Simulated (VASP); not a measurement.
# Nb2SnC (P6_3/mmc) in VASP: further runs

Runs on Nb2SnC. Level: PBEsol. Tasks: single point.

Program: VASP 6.6.1. These are calculated values, not measurements. Logs are shortened: lines on timing, memory, paths and dates and some standing lists are left out, and cuts for length are marked.

**1. The cell of the first run**

The structure is hexagonal, space group P6_3/mmc (No. 194). The conventional cell has a = 3.228 Å, b = 3.228 Å, c = 13.535 Å, α = 90.00°, β = 90.00°, γ = 120.00°. Within 3.0 Å of Nb (site symmetry 3m) lie 3 C at 2.18 Å and 3 Nb at 2.93 Å and 3 Sn at 2.93 Å. Within 3.9 Å of Sn (site symmetry -6m2) lie 6 Nb at 2.93 Å and 6 Sn at 3.23 Å and 6 C at 3.86 Å. Within 2.9 Å of C (site symmetry -3m) lie 6 Nb at 2.18 Å.

**2. Single point, PBEsol**

INCAR reads:

```
ALGO = Normal
EDIFF = 1E-6
ENCUT = 520
GGA = PS
ISIF = 2
ISMEAR = -1
LASPH = True
LCHARG = True
LELF = True
LREAL = False
LVHAR = True
LWAVE = False
NBANDS = 54
NELM = 80
PREC = Accurate
SIGMA = 0.1
```

KPOINTS reads:

```
k-points
0
Gamma
  9 9 2
```

POSCAR reads:

```
Nb2SnC
1.0
    3.2275486713      0.0000000000      0.0000000000
   -1.6137748272      2.7951394678      0.0000000000
    0.0000000000      0.0000000000     13.5352006032
Nb Sn C
4 2 2
Direct
    0.3333333333      0.6666666667      0.0833160000
    0.3333333333      0.6666666667      0.4166840000
    0.6666666667      0.3333333333      0.5833160000
    0.6666666667      0.3333333333      0.9166840000
    0.3333333333      0.6666666667      0.7500000000
    0.6666666667      0.3333333333      0.2500000000
    0.0000000000      0.0000000000      0.0000000000
    0.0000000000      0.0000000000      0.5000000000
```

Potentials or basis: VASP PAW PBE potentials, release 64 (Nb_sv, Sn_d, C).

Command:

```console
$ cat potpaw_PBE.64/Nb_sv/POTCAR potpaw_PBE.64/Sn_d/POTCAR potpaw_PBE.64/C/POTCAR > POTCAR
$ mpirun -np 1 vasp_std > vasp.out
```

OUTCAR:

```text
EDIFF = 1E-6
   ENCUT = 520
   GGA = PS
   ISIF = 2
   ISMEAR = -1
   LASPH = True
   LREAL = False
   NELM = 80
   PREC = Accurate

 ion  position               nearest neighbor table
   1  0.333  0.667  0.083-   7 2.18   7 2.18   7 2.18   4 2.93   4 2.93   4 2.93   6 2.93   6 2.93
                             6 2.93
   2  0.333  0.667  0.417-   8 2.18   8 2.18   8 2.18   3 2.93   3 2.93   3 2.93   6 2.93   6 2.93
                             6 2.93
   3  0.667  0.333  0.583-   8 2.18   8 2.18   8 2.18   2 2.93   2 2.93   2 2.93   5 2.93   5 2.93
                             5 2.93
   4  0.667  0.333  0.917-   7 2.18   7 2.18   7 2.18   1 2.93   1 2.93   1 2.93   5 2.93   5 2.93
                             5 2.93
   5  0.333  0.667  0.750-   3 2.93   4 2.93   3 2.93   4 2.93   3 2.93   4 2.93
   6  0.667  0.333  0.250-   1 2.93   2 2.93   1 2.93   2 2.93   1 2.93   2 2.93
   7  0.000  0.000  0.000-   4 2.18   1 2.18   4 2.18   1 2.18   4 2.18   1 2.18
   8  0.000  0.000  0.500-   3 2.18   2 2.18   3 2.18   2 2.18   3 2.18   2 2.18

  LATTYP: Found a hexagonal cell.
 ALAT       =     3.2275486713
 C/A-ratio  =     4.1936472480

  Lattice vectors:

 A1 = (   3.2275486713,   0.0000000000,   0.0000000000)
 A2 = (  -1.6137748272,   2.7951394678,   0.0000000000)
 A3 = (   0.0000000000,   0.0000000000,  13.5352006032)

Analysis of symmetry for initial positions (statically):
=====================================================================
 Subroutine PRICEL returns:
 Original cell was already a primitive cell.

 Routine SETGRP: Setting up the symmetry group for a
 hexagonal supercell.

 Subroutine GETGRP returns: Found 24 space group operations
 (whereof 12 operations were pure point group operations)
 out of a pool of 24 trial point group operations.

The static configuration has the point symmetry D_3d.
 The point group associated with its full space group is D_6h.

Analysis of symmetry for dynamics (positions and initial velocities):
=====================================================================
 Subroutine PRICEL returns:
 Original cell was already a primitive cell.

 Routine SETGRP: Setting up the symmetry group for a
 hexagonal supercell.

 Subroutine GETGRP returns: Found 24 space group operations
 (whereof 12 operations were pure point group operations)
 out of a pool of 24 trial point group operations.

The dynamic configuration has the point symmetry D_3d.
 The point group associated with its full space group is D_6h.

 Subroutine INISYM returns: Found 24 space group operations
 (whereof 12 operations are pure point group operations),
 and found     1 'primitive' translations

----------------------------------------------------------------------------------------

                                     Primitive cell

  volume of cell :     122.1071

  direct lattice vectors                    reciprocal lattice vectors
     3.227548671  0.000000000  0.000000000     0.309832663  0.178882005  0.000000000
    -1.613774827  2.795139468  0.000000000     0.000000000  0.357763901  0.000000000
     0.000000000  0.000000000 13.535200603     0.000000000  0.000000000  0.073881432

  length of vectors
     3.227548671  3.227549200 13.535200603     0.357763960  0.357763901  0.073881432

  position of ions in fractional coordinates (direct lattice)
     0.333333333  0.666666667  0.083316000
     0.333333333  0.666666667  0.416684000
     0.666666667  0.333333333  0.583316000
     0.666666667  0.333333333  0.916684000
     0.333333333  0.666666667  0.750000000
     0.666666667  0.333333333  0.250000000
     0.000000000  0.000000000  0.000000000
     0.000000000  0.000000000  0.500000000

  ion indices of the primitive-cell ions
   primitive index   ion index
                 1           1
                 2           2
                 3           3
                 4           4
                 5           5
                 6           6
                 7           7
                 8           8

[... 50 lines left out ...]
   LORBIT       =      0    0 simple, 1 ext, 2 COOP (PROOUT), +10 PAW based schemes
   GGA     = PS    functional components
   LHFCALC =     F    Hartree Fock is set to
   AEXX    =    0.0000 exact exchange contribution
   IVDW    =     0    specifies the selected vdW correction
   LEPSILON=     F    determine dielectric tensor
   LRPA    =     F    only Hartree local field effects (RPA)
 non-spin polarized calculation
  energy-cutoff  :      520.00
  volume of cell :      122.11
 maximum number of plane-waves:      3336
   NGX = 13   NGY = 13   NGZ = 51

 number of electron      87.9999996 magnetization

 Free energy of the ion-electron system (eV)
  ---------------------------------------------------
  ext. energy  EPLUGINS =         0.00000000
  ---------------------------------------------------
  free energy    TOTEN  =       -75.86209441 eV

  energy without entropy =      -75.74164198  energy(sigma->0) =      -75.80186819

 E-fermi :  11.8988     XC(G=0): -12.5469

 val. band max:       11.8871877061   @ k =   0.4444   0.1111   0.5000
 cond. band min:      11.8998060805   @ k =   0.3333  -0.0000   0.0000
 fundamental gap:      0.0126183744
 Fermi energy:        11.8987630630

 k-point     1 :       0.0000    0.0000    0.0000
  band No.  band energies     occupation
      1     -43.2391      2.00000
      2     -43.2388      2.00000
      3     -43.1060      2.00000
      4     -43.1057      2.00000
      5     -19.7881      2.00000
      6     -19.7779      2.00000
[... 46 lines left out ...]
     53      14.9707      0.00000
     54      15.0487      0.00000

 k-point     2 :       0.1111    0.0000    0.0000
  band No.  band energies     occupation
      1     -43.2291      2.00000
      2     -43.2289      2.00000
      3     -43.1030      2.00000
      4     -43.1028      2.00000
      5     -19.7714      2.00000
      6     -19.7627      2.00000
[... 46 lines left out ...]
     53      15.6215      0.00000
     54      15.9824      0.00000
[... 1195 lines left out ...]
     53      15.2555      0.00000
     54      15.2572      0.00000

 k-point    24 :       0.3333    0.3333    0.5000
  band No.  band energies     occupation
      1     -43.1099      2.00000
      2     -43.1099      2.00000
      3     -43.1098      2.00000
      4     -43.1098      2.00000
      5     -19.6352      2.00000
      6     -19.6352      2.00000
[... 46 lines left out ...]
     53      15.2442      0.00000
     54      15.2458      0.00000

------------------------ aborting loop because EDIFF is reached ----------------------------------------

  FORCE on cell =-STRESS in cart. coord.  units (eV):
  Direction    XX          YY          ZZ          XY          YZ          ZX
  --------------------------------------------------------------------------------------
  -------------------------------------------------------------------------------------
  Total        2.0600572      2.0600576      3.9009507     -0.0000004      0.0000000      0.0000000
  in kB       27.0301759     27.0301822     51.1846883     -0.0000048      0.0000000      0.0000000
  external PRESSURE =      35.0816821 kB  Pullay stress =       0.0000000 kB

 VOLUME and BASIS-vectors are now :
 -----------------------------------------------------------------------------
  energy-cutoff  :      520.00
  volume of cell :      122.11
      direct lattice vectors                 reciprocal lattice vectors
     3.227548671  0.000000000  0.000000000     0.309832663  0.178882005  0.000000000
    -1.613774827  2.795139468  0.000000000     0.000000000  0.357763901  0.000000000
     0.000000000  0.000000000 13.535200603     0.000000000  0.000000000  0.073881432

 POSITION                                       TOTAL-FORCE (eV/Angst)
 -----------------------------------------------------------------------------------
     -0.00000      1.86343      1.12770         0.000000     -0.000000      0.049781
     -0.00000      1.86343      5.63990         0.000000     -0.000000     -0.049781
      1.61377      0.93171      7.89530         0.000000     -0.000000      0.049781
      1.61377      0.93171     12.40750         0.000000     -0.000000     -0.049781
     -0.00000      1.86343     10.15140         0.000000      0.000000      0.000000
      1.61377      0.93171      3.38380        -0.000000     -0.000000      0.000000
      0.00000      0.00000      0.00000         0.000000     -0.000000      0.000000
      0.00000      0.00000      6.76760         0.000000     -0.000000      0.000000
 -----------------------------------------------------------------------------------
    total drift:                               -0.000000      0.000000     -0.000000

  FREE ENERGIE OF THE ION-ELECTRON SYSTEM (eV)
  ---------------------------------------------------
  free  energy   TOTEN  =       -75.8620944082 eV

  energy  without entropy=      -75.7416419796  energy(sigma->0) =      -75.80186819
```

Wall time 82 s (1 thread of Intel Xeon 6975P-C (Granite Rapids), shared host); peak memory 0.31 GiB.

Results:

```yaml
Free_energy: -75.8621 eV
Pressure: 3.5 GPa
Largest_force: 0.050 eV/Å
Band_gap_on_the_k_mesh: zero (bands 44 and 45 overlap by 1.47 eV)
```

Forces on the atoms (eV/Å):
```
Nb   0.000  0.000  0.050
Nb   0.000  0.000 -0.050
Nb   0.000  0.000  0.050
Nb   0.000  0.000 -0.050
Sn   0.000  0.000  0.000
Sn   0.000  0.000  0.000
C    0.000  0.000  0.000
C    0.000  0.000  0.000
```

Stress tensor (GPa, compression positive):
```
2.70 0.00 0.00
0.00 2.70 0.00
0.00 0.00 5.12
```

Caveat: the cell stands under pressure; the PAW data sets were made with another functional, which shifts forces and pressure a little; spin-orbit coupling is left out, which moves the levels of the heavy elements.

**3. Single point, PBEsol**

This run uses another cell than the first one, of 15.75 Å³/atom.

INCAR reads:

```
SYSTEM = Nb2SnC
  ALGO = Normal
  EDIFF = 1E-6
  ENCUT = 520
  GGA = PS
  ISIF = 2
  ISMEAR = -1
  LASPH = .True.
  LCHARG = .False.
  LREAL = .False.
  LWAVE = .False.
  NBANDS = 54
  NELM = 60
  PREC = Accurate
  SIGMA = 0.1
```

KPOINTS reads:

```
k-points
0
Gamma
  9 9 2
  0 0 0
```

POSCAR, as its differences from that of step 2:

```diff
@@ -2,5 +2,5 @@
 1.0
-    3.2275486713      0.0000000000      0.0000000000
-   -1.6137748272      2.7951394678      0.0000000000
-    0.0000000000      0.0000000000     13.5352006032
+    3.2611713897      0.0000000000      0.0000000000
+   -1.6305861915      2.8242575995      0.0000000000
+    0.0000000000      0.0000000000     13.6762024237
 Nb Sn C
```

Potentials or basis: VASP PAW PBE potentials, release 64 (Nb_sv, Sn_d, C).

Command:

```console
$ cat potpaw_PBE.64/Nb_sv/POTCAR potpaw_PBE.64/Sn_d/POTCAR potpaw_PBE.64/C/POTCAR > POTCAR
$ mpirun -np 1 vasp_std > vasp.out
```

Run time: 80 s. Hardware: 1 thread of Intel Xeon 6975P-C (Granite Rapids), shared host; peak memory 0.32 GiB.

Results (log left out):

| Quantity | Value |
| --- | --- |
| Free energy | -75.8697 eV |
| Pressure | -2.9 GPa |
| Largest force | 0.289 eV/Å |
| Band gap on the k mesh | zero (bands 44 and 45 overlap by 1.43 eV) |

Forces in eV/Å, atoms in the order of the input:
```
Nb   0.000  0.000 -0.289
Nb   0.000  0.000  0.289
Nb   0.000  0.000 -0.289
Nb   0.000  0.000  0.289
Sn   0.000  0.000  0.000
Sn   0.000  0.000  0.000
C    0.000  0.000  0.000
C    0.000  0.000  0.000
```

Stress tensor (GPa, compression positive):
```
-3.55  0.00  0.00
 0.00 -3.55  0.00
 0.00  0.00 -1.67
```

Levels at points of the mesh, in eV from the Fermi level:
```
           k point  band 42  band 43  band 44  band 45  band 46  band 47
(0.00, 0.00, 0.00)    -0.83    -0.59    -0.35     0.51     0.51     0.79
(0.00, 0.00, 0.50)    -0.84    -0.46    -0.46     0.64     0.64     0.64
```

Caveat: the PAW data sets were made with another functional, which shifts forces and pressure a little; spin-orbit coupling is left out, which moves the levels of the heavy elements.

**4. Single point, PBEsol**

This run uses another cell than the first one, of 16.23 Å³/atom.

INCAR reads:

```
PREC     = Accurate       # precision mode
ENCUT    = 520            # plane-wave cutoff, eV
EDIFF    = 1E-6           # SCF threshold, eV
ISMEAR   = -1             # smearing method
SIGMA    = 0.1            # smearing width, eV
LREAL    = F              # projectors in reciprocal space
LASPH    = T              # aspherical terms in the spheres
NELM     = 80             # most SCF steps
ALGO     = Normal         # electronic algorithm
ISIF     = 2              # what is computed and relaxed
LWAVE    = F              # write WAVECAR
LCHARG   = F              # write CHGCAR
GGA      = PS             # functional
NBANDS   = 54             # bands
```

KPOINTS reads:

```
regular mesh
0
Gamma
  9 9 2
```

POSCAR, as its differences from that of step 3:

```diff
@@ -2,5 +2,5 @@
 1.0
-    3.2611713897      0.0000000000      0.0000000000
-   -1.6305861915      2.8242575995      0.0000000000
-    0.0000000000      0.0000000000     13.6762024237
+    3.2941147446      0.0000000000      0.0000000000
+   -1.6470578740      2.8527873850      0.0000000000
+    0.0000000000      0.0000000000     13.8143552330
 Nb Sn C
```

Command:

```console
$ cat potpaw_PBE.64/Nb_sv/POTCAR potpaw_PBE.64/Sn_d/POTCAR potpaw_PBE.64/C/POTCAR > POTCAR
$ mpirun -np 1 vasp_std > vasp.out
```

Wall time 96 s (1 thread of Intel Xeon 6975P-C (Granite Rapids), shared host); peak memory 0.32 GiB.

The run converged. Its results:

```
Free energy            : -75.7344 eV
Pressure               : -8.4 GPa
Largest force          : 0.592 eV/Å
Band gap on the k mesh : zero (bands 44 and 45 overlap by 1.38 eV)
```

Forces on the atoms (eV/Å):
```
Nb   0.000  0.000 -0.592
Nb   0.000  0.000  0.592
Nb   0.000  0.000 -0.592
Nb   0.000  0.000  0.592
Sn   0.000  0.000  0.000
Sn   0.000  0.000  0.000
C    0.000  0.000  0.000
C    0.000  0.000  0.000
```

Stress tensor (GPa, compression positive):
```
-8.85  0.00  0.00
 0.00 -8.85  0.00
 0.00  0.00 -7.43
```

Levels at points of the mesh, in eV from the Fermi level:
```tsv
k point	band 40	band 41	band 42	band 43	band 44	band 45	band 46	band 47	band 48	band 49
(0.00, 0.00, 0.00)	-0.81	-0.79	-0.79	-0.57	-0.33	0.49	0.49	0.76	0.76	1.92
(0.00, 0.00, 0.50)	-0.80	-0.80	-0.80	-0.44	-0.44	0.62	0.62	0.62	0.62	1.95
```

Caveat: the cell stands under tension; the PAW data sets were made with another functional, which shifts forces and pressure a little; spin-orbit coupling is left out, which moves the levels of the heavy elements.

**5. Single point, PBEsol**

This run uses another cell than the first one, of 16.71 Å³/atom.

INCAR reads:

```
SYSTEM = Nb2SnC
PREC = Accurate ; ENCUT = 520
EDIFF = 1E-6 ; ISMEAR = -1
SIGMA = 0.1 ; LREAL = .False.
LASPH = .True. ; NELM = 100
ALGO = Normal ; ISIF = 2
LWAVE = .False. ; LCHARG = .True.
GGA = PS ; LELF = .True.
LVHAR = .True. ; NBANDS = 54
```

KPOINTS reads:

```
Automatic mesh
0
Gamma
  9 9 2
  0 0 0
```

POSCAR, as its differences from that of step 4:

```diff
@@ -2,5 +2,5 @@
 1.0
-    3.2941147446      0.0000000000      0.0000000000
-   -1.6470578740      2.8527873850      0.0000000000
-    0.0000000000      0.0000000000     13.8143552330
+    3.3264120467      0.0000000000      0.0000000000
+   -1.6632065299      2.8807576724      0.0000000000
+    0.0000000000      0.0000000000     13.9497987254
 Nb Sn C
```

Command:

```console
$ cat potpaw_PBE.64/Nb_sv/POTCAR potpaw_PBE.64/Sn_d/POTCAR potpaw_PBE.64/C/POTCAR > POTCAR
$ mpirun -np 1 vasp_std > vasp.out
```

It took 2.2 min on 1 thread of Intel Xeon 6975P-C (Granite Rapids), shared host; peak memory 0.34 GiB.

Results (log left out):

```yaml
Free_energy: -75.4781 eV
Pressure: -13.0 GPa
Largest_force: 0.864 eV/Å
Band_gap_on_the_k_mesh: zero (bands 44 and 45 overlap by 1.35 eV)
```

Forces on the atoms (eV/Å):
```
Nb   0.000  0.000 -0.864
Nb   0.000  0.000  0.864
Nb   0.000  0.000 -0.864
Nb   0.000  0.000  0.864
Sn   0.000  0.000  0.000
Sn   0.000  0.000  0.000
C    0.000  0.000  0.000
C    0.000  0.000  0.000
```

Stress tensor (GPa, compression positive):
```
-13.33   0.00   0.00
  0.00 -13.33   0.00
  0.00   0.00 -12.30
```

Levels at points of the mesh, in eV from the Fermi level:
```csv
k point,band 42,band 43,band 44,band 45,band 46,band 47
"(0.00, 0.00, 0.00)",-0.76,-0.56,-0.32,0.47,0.47,0.72
"(0.00, 0.00, 0.50)",-0.77,-0.42,-0.42,0.59,0.59,0.59
```

Caveat: the cell stands under tension; the PAW data sets were made with another functional, which shifts forces and pressure a little; spin-orbit coupling is left out, which moves the levels of the heavy elements.

**6. Single point, PBEsol**

This run uses another cell than the first one, of 17.19 Å³/atom.

INCAR reads:

```
SYSTEM = Nb2SnC
ALGO = Normal
EDIFF = 1E-6
ENCUT = 520
GGA = PS
ISIF = 2
ISMEAR = -1
LASPH = .TRUE.
LCHARG = .FALSE.
LREAL = .FALSE.
LWAVE = .FALSE.
NBANDS = 54
NELM = 80
PREC = Accurate
SIGMA = 0.1
```

KPOINTS reads:

```
k-points
0
G
  9 9 2
  0 0 0
```

POSCAR, as its differences from that of step 5:

```diff
@@ -2,5 +2,5 @@
 1.0
-    3.3264120467      0.0000000000      0.0000000000
-   -1.6632065299      2.8807576724      0.0000000000
-    0.0000000000      0.0000000000     13.9497987254
+    3.3580940683      0.0000000000      0.0000000000
+   -1.6790475455      2.9081951111      0.0000000000
+    0.0000000000      0.0000000000     14.0826619477
 Nb Sn C
```

Potentials or basis: VASP PAW PBE potentials, release 64 (Nb_sv, Sn_d, C).

Command:

```console
$ cat potpaw_PBE.64/Nb_sv/POTCAR potpaw_PBE.64/Sn_d/POTCAR potpaw_PBE.64/C/POTCAR > POTCAR
$ mpirun -np 1 vasp_std > vasp.out
```

Run time: 2.2 min. Hardware: 1 thread of Intel Xeon 6975P-C (Granite Rapids), shared host; peak memory 0.34 GiB.

The run converged. Its results:

```
Free energy            : -75.1196 eV
Pressure               : -16.9 GPa
Largest force          : 1.107 eV/Å
Band gap on the k mesh : zero (bands 44 and 45 overlap by 1.31 eV)
```

Forces in eV/Å, atoms in the order of the input:
```
Nb   0.000  0.000 -1.107
Nb   0.000  0.000  1.107
Nb   0.000  0.000 -1.107
Nb   0.000  0.000  1.107
Sn   0.000  0.000  0.000
Sn   0.000  0.000  0.000
C    0.000  0.000  0.000
C    0.000  0.000  0.000
```

Stress tensor (GPa, compression positive):
```
-17.12   0.00   0.00
  0.00 -17.12   0.00
  0.00   0.00 -16.42
```

Levels at points of the mesh, in eV from the Fermi level:
```csv
k point,band 41,band 42,band 43,band 44,band 45,band 46,band 47,band 48
"(0.00, 0.00, 0.00)",-0.72,-0.72,-0.54,-0.30,0.45,0.45,0.69,0.69
"(0.00, 0.00, 0.50)",-0.73,-0.73,-0.40,-0.40,0.56,0.56,0.56,0.56
```

Caveat: the cell stands under tension; the PAW data sets were made with another functional, which shifts forces and pressure a little; spin-orbit coupling is left out, which moves the levels of the heavy elements.

**7. Overview**

```tsv
cell	gap on the mesh (eV)	pressure (GPa)	largest force (eV/Å)
a = 3.228, b = 3.228, c = 13.535 Å, angles 90.0, 90.0, 120.0°, 8 atoms	none	3.5	0.05
a = 3.261, b = 3.261, c = 13.676 Å, angles 90.0, 90.0, 120.0°, 8 atoms	none	-2.9	0.29
a = 3.294, b = 3.294, c = 13.814 Å, angles 90.0, 90.0, 120.0°, 8 atoms	none	-8.4	0.59
a = 3.326, b = 3.326, c = 13.950 Å, angles 90.0, 90.0, 120.0°, 8 atoms	none	-13.0	0.86
a = 3.358, b = 3.358, c = 14.083 Å, angles 90.0, 90.0, 120.0°, 8 atoms	none	-16.9	1.11
```

Alike in all rows: task single point; level PBEsol; potentials or basis VASP PAW PBE potentials, release 64 (Nb_sv, Sn_d, C); no spin polarisation; k mesh 9 × 9 × 2; cutoff (eV) 520; smearing fermi-dirac 0.1 eV.

Caveats: the PAW data sets were made with another functional, which shifts forces and pressure a little; spin-orbit coupling is left out, which moves the levels of the heavy elements; the cell stands under tension (at least some runs); the cell stands under pressure (at least some runs).

Absolute energies hang on the potentials; compare differences alone.
